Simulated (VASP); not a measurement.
# HfBe5 (P6/mmm) in VASP: single point with PBEsol

Aim: the single point of HfBe5 with PBEsol.

Program: VASP 6.6.1. These are calculated values, not measurements. Logs are shortened: lines on timing, memory, paths and dates and some standing lists are left out, and cuts for length are marked.

## Step 1: The cell of the first run

Symmetry: P6/mmm, No. 191, hexagonal system. Conventional cell: a = 4.496 Å, b = 4.496 Å, c = 3.422 Å, α = 90.00°, β = 90.00°, γ = 120.00°. Within 3.5 Å of Hf (site symmetry 6/mmm) lie 18 Be at 2.60 to 2.83 Å and 2 Hf at 3.42 Å. Within 2.8 Å of Be (site symmetry -6m2) lie 9 Be at 2.15 to 2.60 Å and 3 Hf at 2.60 Å. Within 2.9 Å of Be (site symmetry mmm) lie 8 Be at 2.15 to 2.25 Å and 4 Hf at 2.83 Å.

## Step 2: Single point, PBEsol

INCAR reads:

```
SYSTEM = HfBe5
ALGO = Normal
EDIFF = 1E-6
ENCUT = 520
GGA = PS
ISIF = 2
ISMEAR = -1
LASPH = .TRUE.
LCHARG = .FALSE.
LREAL = .FALSE.
LWAVE = .FALSE.
NBANDS = 19
NELM = 60
PREC = Accurate
SIGMA = 0.1
```

KPOINTS reads:

```
k-points
0
G
  11 11 13
  0 0 0
```

POSCAR reads:

```
HfBe5
1.0
    4.4961658010      0.0000000000      0.0000000000
   -2.2480829005      3.8937938033      0.0000000000
    0.0000000000      0.0000000000      3.4220050417
Hf Be
1 5
Direct
    0.0000000000      0.0000000000      0.0000000000
    0.3333333333      0.6666666667      0.0000000000
    0.6666666667      0.3333333333      0.0000000000
    0.5000000000      0.0000000000      0.5000000000
    0.5000000000      0.5000000000      0.5000000000
    0.0000000000      0.5000000000      0.5000000000
```

Potentials or basis: VASP PAW PBE potentials, release 64 (Hf_pv, Be).

Launch:

```console
cat potpaw_PBE.64/Hf_pv/POTCAR potpaw_PBE.64/Be/POTCAR > POTCAR
mpirun -np 1 vasp_std > vasp.out
```

OUTCAR:

```text
SYSTEM = HfBe5
   EDIFF = 1E-6
   ENCUT = 520
   GGA = PS
   ISIF = 2
   ISMEAR = -1
   LASPH = .TRUE.
   LREAL = .FALSE.
   NELM = 60
   PREC = Accurate

 ion  position               nearest neighbor table
   1  0.000  0.000  0.000-   2 2.60   3 2.60   3 2.60   2 2.60   3 2.60   2 2.60   4 2.83   4 2.83
                             4 2.83   4 2.83   6 2.83   6 2.83   6 2.83   5 2.83   5 2.83   6 2.83
   2  0.333  0.667  0.000-   6 2.15   6 2.15   4 2.15   4 2.15   5 2.15   5 2.15   1 2.60   1 2.60
                             1 2.60
   3  0.667  0.333  0.000-   6 2.15   6 2.15   4 2.15   4 2.15   5 2.15   5 2.15   1 2.60   1 2.60
                             1 2.60
   4  0.500  0.000  0.500-   2 2.15   3 2.15   2 2.15   3 2.15   5 2.25   6 2.25   5 2.25   6 2.25
                             1 2.83   1 2.83   1 2.83   1 2.83
   5  0.500  0.500  0.500-   2 2.15   3 2.15   2 2.15   3 2.15   6 2.25   6 2.25   4 2.25   4 2.25
                             1 2.83   1 2.83   1 2.83   1 2.83
   6  0.000  0.500  0.500-   2 2.15   3 2.15   2 2.15   3 2.15   5 2.25   5 2.25   4 2.25   4 2.25
                             1 2.83   1 2.83   1 2.83   1 2.83

  LATTYP: Found a hexagonal cell.
 ALAT       =     4.4961658010
 C/A-ratio  =     0.7610940506

  Lattice vectors:

 A1 = (   4.4961658010,   0.0000000000,   0.0000000000)
 A2 = (  -2.2480829005,   3.8937938033,   0.0000000000)
 A3 = (   0.0000000000,   0.0000000000,   3.4220050417)

Analysis of symmetry for initial positions (statically):
=====================================================================
 Subroutine PRICEL returns:
 Original cell was already a primitive cell.

 Routine SETGRP: Setting up the symmetry group for a
 hexagonal supercell.

 Subroutine GETGRP returns: Found 24 space group operations
 (whereof 24 operations were pure point group operations)
 out of a pool of 24 trial point group operations.

The static configuration has the point symmetry D_6h.

Analysis of symmetry for dynamics (positions and initial velocities):
=====================================================================
 Subroutine PRICEL returns:
 Original cell was already a primitive cell.

 Routine SETGRP: Setting up the symmetry group for a
 hexagonal supercell.

 Subroutine GETGRP returns: Found 24 space group operations
 (whereof 24 operations were pure point group operations)
 out of a pool of 24 trial point group operations.

The dynamic configuration has the point symmetry D_6h.

 Subroutine INISYM returns: Found 24 space group operations
 (whereof 24 operations are pure point group operations),
 and found     1 'primitive' translations

----------------------------------------------------------------------------------------

                                     Primitive cell

  volume of cell :      59.9095

  direct lattice vectors                    reciprocal lattice vectors
     4.496165801  0.000000000  0.000000000     0.222411727  0.128409470  0.000000000
    -2.248082901  3.893793803  0.000000000     0.000000000  0.256818941  0.000000000
     0.000000000  0.000000000  3.422005042     0.000000000  0.000000000  0.292226337

  length of vectors
     4.496165801  4.496165801  3.422005042     0.256818941  0.256818941  0.292226337

  position of ions in fractional coordinates (direct lattice)
     0.000000000  0.000000000  0.000000000
     0.333333333  0.666666667  0.000000000
     0.666666667  0.333333333  0.000000000
     0.500000000  0.000000000  0.500000000
     0.500000000  0.500000000  0.500000000
     1.000000000  0.500000000  0.500000000

  ion indices of the primitive-cell ions
   primitive index   ion index
                 1           1
                 2           2
                 3           3
                 4           4
                 5           5
                 6           6

----------------------------------------------------------------------------------------

 KPOINTS: k-points

Automatic generation of k-mesh.
 Grid dimensions read from file:
 generate k-points for:   11   11   13

 Generating k-lattice:

  Cartesian coordinates                     Fractional coordinates (reciprocal lattice)
     0.020219248  0.011673588  0.000000000     0.090909091 -0.000000000  0.000000000
     0.000000000  0.023347176  0.000000000     0.000000000  0.090909091  0.000000000
     0.000000000  0.000000000  0.022478949     0.000000000  0.000000000  0.076923077

  Length of vectors
     0.023347176  0.023347176  0.022478949

  Shift w.r.t. Gamma in fractional coordinates (k-lattice)
     0.000000000  0.000000000  0.000000000

 Subroutine IBZKPT returns following result:
 ===========================================

 Found    112 irreducible k-points:

 Following reciprocal coordinates:
            Coordinates               Weight
  0.000000  0.000000  0.000000      1.000000
  0.090909 -0.000000  0.000000      6.000000
  0.181818 -0.000000  0.000000      6.000000
  0.272727 -0.000000  0.000000      6.000000
  0.363636 -0.000000  0.000000      6.000000
  0.454545 -0.000000  0.000000      6.000000
[... 16 lines left out ...]
  0.090909  0.090909  0.076923     12.000000
  0.181818  0.090909  0.076923     24.000000
 [... further k-points ...]
   k-points           NKPTS =    112   k-points in BZ     NKDIM =    112   number of bands    NBANDS=     19
   number of dos      NEDOS =    301   number of ions     NIONS =      6
   total plane-waves  NPLWV =  36288
   dimension x,y,z NGX =    36 NGY =   36 NGZ =   28
   dimension x,y,z NGXF=    72 NGYF=   72 NGZF=   56
   ions per type =               1   5
   NGX,Y,Z   is equivalent  to a cutoff of  13.31, 13.31, 13.60 a.u.
   NGXF,Y,Z  is equivalent  to a cutoff of  26.62, 26.62, 27.21 a.u.
 SYSTEM =  HfBe5
   PREC   = accura    normal or accurate (medium, high low for compatibility)
   ISTART =      0    job   : 0-new  1-cont  2-samecut
   ICHARG =      2    charge: 1-file 2-atom 10-const
   ISPIN  =      1    spin polarized calculation?
   LNONCOLLINEAR =      F non collinear calculations
   LSORBIT =      F    spin-orbit coupling
   LASPH  =      T    aspherical Exc in radial PAW
   ENCUT  =  520.0 eV  38.22 Ry    6.18 a.u.   8.36  8.36  6.36*2*pi/ulx,y,z
   NELM   =     60;   NELMIN=  2; NELMDL= -5     # of ELM steps
   EDIFF  = 0.1E-05   stopping-criterion for ELM
   LREAL  =      F    real-space projection
   EDIFFG = 0.1E-04   stopping-criterion for IOM
   NSW    =      0    number of steps for IOM
   IBRION =     -1    ionic relax: 0-MD 1-quasi-New 2-CG
   NFREE  =      0    steps in history (QN), initial steepest desc. (CG)
   ISIF   =      2    stress and relaxation
   ISYM   =      2    0-nonsym 1-usesym 2-fastsym
   POTIM  = 0.5000    time-step for ionic-motion
   TEBEG  =    0.0;   TEEND  =   0.0 temperature during run
   PSTRESS=    0.0 pullay stress
   NELECT =      20.0000    total number of electrons
   NUPDOWN=      -1.0000    fix difference up-down
   EMIN   =  10.00;   EMAX   =-10.00  energy-range for DOS
   EFERMI =   0.00;   METHOD = LEGACY
   ISMEAR =    -1;   SIGMA  =   0.10  broadening in eV -4-tet -1-fermi 0-gaus
   EFERMI_NEDOS =   21; number of points for ismear=-14 and -15
   IALGO  =     38    algorithm
   IMIX   =      4    mixing-type and parameters
     AMIX     =   0.40;   BMIX     =  1.00
     AMIX_MAG =   1.60;   BMIX_MAG =  1.00
  volume/ion in A,a.u.               =       9.98        67.38
  Fermi-wavevector in a.u.,A,eV,Ry     =   1.135672  2.146109 17.548121  1.289751
  Thomas-Fermi vector in A             =   2.272377
   LORBIT       =      0    0 simple, 1 ext, 2 COOP (PROOUT), +10 PAW based schemes
   GGA     = PS    functional components
   LHFCALC =     F    Hartree Fock is set to
   AEXX    =    0.0000 exact exchange contribution
   IVDW    =     0    specifies the selected vdW correction
   LEPSILON=     F    determine dielectric tensor
   LRPA    =     F    only Hartree local field effects (RPA)
 non-spin polarized calculation
  energy-cutoff  :      520.00
  volume of cell :       59.91
 maximum number of plane-waves:      1632
 NGX is ok and might be reduce to    36
   NGX = 17   NGY = 17   NGZ = 13

 number of electron      19.9999999 magnetization

 Free energy of the ion-electron system (eV)
  ---------------------------------------------------
  ext. energy  EPLUGINS =         0.00000000
  ---------------------------------------------------
  free energy    TOTEN  =       -31.88477939 eV

  energy without entropy =      -31.83774611  energy(sigma->0) =      -31.86126275

 E-fermi :   5.6634     XC(G=0): -11.0245

 val. band max:        5.6470809990   @ k =   0.4545  -0.0000   0.0000
 cond. band min:       5.6658444146   @ k =   0.4545   0.0909   0.0769
 fundamental gap:      0.0187634156
 Fermi energy:         5.6633913308

 k-point     1 :       0.0000    0.0000    0.0000
  band No.  band energies     occupation
      1     -24.4856      2.00000
      2     -24.4856      2.00000
      3     -24.2569      2.00000
      4      -3.8823      2.00000
      5       2.2182      2.00000
      6       2.2182      2.00000
[... 11 lines left out ...]
     18      13.4122      0.00000
     19      13.4122      0.00000

 k-point     2 :       0.0909   -0.0000    0.0000
  band No.  band energies     occupation
      1     -24.4871      2.00000
      2     -24.4861      2.00000
      3     -24.2567      2.00000
      4      -3.8030      2.00000
      5       1.4083      2.00000
      6       2.2508      2.00000
[... 11 lines left out ...]
     18      13.2426      0.00000
     19      13.2647      0.00000

 k-point     3 :       0.1818   -0.0000    0.0000
  band No.  band energies     occupation
      1     -24.4912      2.00000
      2     -24.4874      2.00000
      3     -24.2562      2.00000
      4      -3.5684      2.00000
      5       0.6729      2.00000
      6       2.3387      2.00000
[... 434 lines left out ...]
      1     -24.4885      2.00000
      2     -24.4857      2.00000
      3     -24.2684      2.00000
      4      -3.5805      2.00000
      5       0.9161      2.00000
      6       2.2602      2.00000
[... 11 lines left out ...]
     18      13.1127      0.00000
     19      13.9359      0.00000

 k-point    24 :       0.1818    0.0909    0.0769
  band No.  band energies     occupation
      1     -24.4930      2.00000
      2     -24.4875      2.00000
      3     -24.2679      2.00000
      4      -3.2743      2.00000
      5       0.3119      2.00000
      6       2.0852      2.00000
[... 11 lines left out ...]
     18      13.2096      0.00000
     19      14.1639      0.00000

 [... further k-points ...]

------------------------ aborting loop because EDIFF is reached ----------------------------------------

  FORCE on cell =-STRESS in cart. coord.  units (eV):
  Direction    XX          YY          ZZ          XY          YZ          ZX
  --------------------------------------------------------------------------------------
  -------------------------------------------------------------------------------------
  Total        0.1072717      0.1072717      0.0090115     -0.0000000     -0.0000000      0.0000000
  in kB        2.8687962      2.8687962      0.2409978     -0.0000000     -0.0000000      0.0000000
  external PRESSURE =       1.9928634 kB  Pullay stress =       0.0000000 kB

 VOLUME and BASIS-vectors are now :
 -----------------------------------------------------------------------------
  energy-cutoff  :      520.00
  volume of cell :       59.91
      direct lattice vectors                 reciprocal lattice vectors
     4.496165801  0.000000000  0.000000000     0.222411727  0.128409470  0.000000000
    -2.248082901  3.893793803  0.000000000     0.000000000  0.256818941  0.000000000
     0.000000000  0.000000000  3.422005042     0.000000000  0.000000000  0.292226337

 POSITION                                       TOTAL-FORCE (eV/Angst)
 -----------------------------------------------------------------------------------
      0.00000      0.00000      0.00000         0.000000      0.000000     -0.000000
     -0.00000      2.59586      0.00000        -0.000000      0.000000      0.000000
      2.24808      1.29793      0.00000         0.000000      0.000000     -0.000000
      2.24808      0.00000      1.71100         0.000000      0.000000     -0.000000
      1.12404      1.94690      1.71100         0.000000      0.000000     -0.000000
     -1.12404      1.94690      1.71100         0.000000      0.000000     -0.000000
 -----------------------------------------------------------------------------------
    total drift:                               -0.000000     -0.000000     -0.000000

  FREE ENERGIE OF THE ION-ELECTRON SYSTEM (eV)
  ---------------------------------------------------
  free  energy   TOTEN  =       -31.8847793878 eV

  energy  without entropy=      -31.8377461093  energy(sigma->0) =      -31.86126275
```

Wall time 3.2 min (1 thread of Intel Xeon 8259CL, shared host); peak memory 0.26 GiB.

What came out:

```
Free energy            : -31.8848 eV
Pressure               : 0.2 GPa
Band gap on the k mesh : zero (bands 10 and 11 overlap by 0.93 eV)
```

Stress tensor (GPa, compression positive):
```
0.29 0.00 0.00
0.00 0.29 0.00
0.00 0.00 0.02
```

Levels at points of the mesh, in eV from the Fermi level:
```
           k point  band 7  band 8  band 9  band 10  band 11  band 12  band 13  band 14
(0.00, 0.00, 0.00)   -3.44   -1.41   -1.08    -0.78    -0.78     2.97     2.97     4.72
```

Caveat: the PAW data sets were made with another functional, which shifts forces and pressure a little; spin-orbit coupling is left out, which moves the levels of the heavy elements.
